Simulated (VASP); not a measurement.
The cell holds one Fe (bcc) (110) slab, with vacuum along c, ions free to move until forces fall under 0.03 eV/Å, no reconstruction beyond this cell, dipole correction on.

Input:

```xyz
7
Lattice="2.4541 0.0000 0.0000 -0.8180 2.3137 0.0000 0.0000 0.0000 28.8367" Properties=species:S:1:pos:R:3 pbc="T T T"
Fe     0.8180     1.1569     8.4097
Fe     1.6361     2.3137    10.4055
Fe     0.8180     1.1569    12.4201
Fe     0.0000     0.0000    14.4183
Fe     0.8180     1.1569    16.4166
Fe     2.4541     0.0000    18.4312
Fe     0.8180     1.1569    20.4270
```
Starting moments (μB, in the order of the record's atoms Fe Fe Fe Fe Fe Fe Fe): 2.5 2.5 2.5 2.5 2.5 2.5 2.5.

Computed with PBE GGA, VASP's PBE PAW potentials (set 64) (plane waves; VASP). Settings: 400 eV cut-off, 12×12×1 Γ-centred mesh, first-order Methfessel-Paxton smearing of 0.10 eV, potentials Fe.

Slab and bulk use different k-meshes, so the surface energy is good to a few per cent at best.

```
Quantity                                                    Result
------------------------  ----------------------------------------
surface energy                                          152 meV/Å²
work function                                              4.75 eV
band gap (on the k-mesh)  none (metal, semimetal or under 0.01 eV)
cell moment                                               16.33 μB
```

Measured: work function 5.12 eV (computed value off by -0.37 eV), as given by Richard Tran et al., Surface Science (2019), arXiv:1902.07811.

The cell is a thin slab with vacuum, built from Fe (bcc): (110) face.
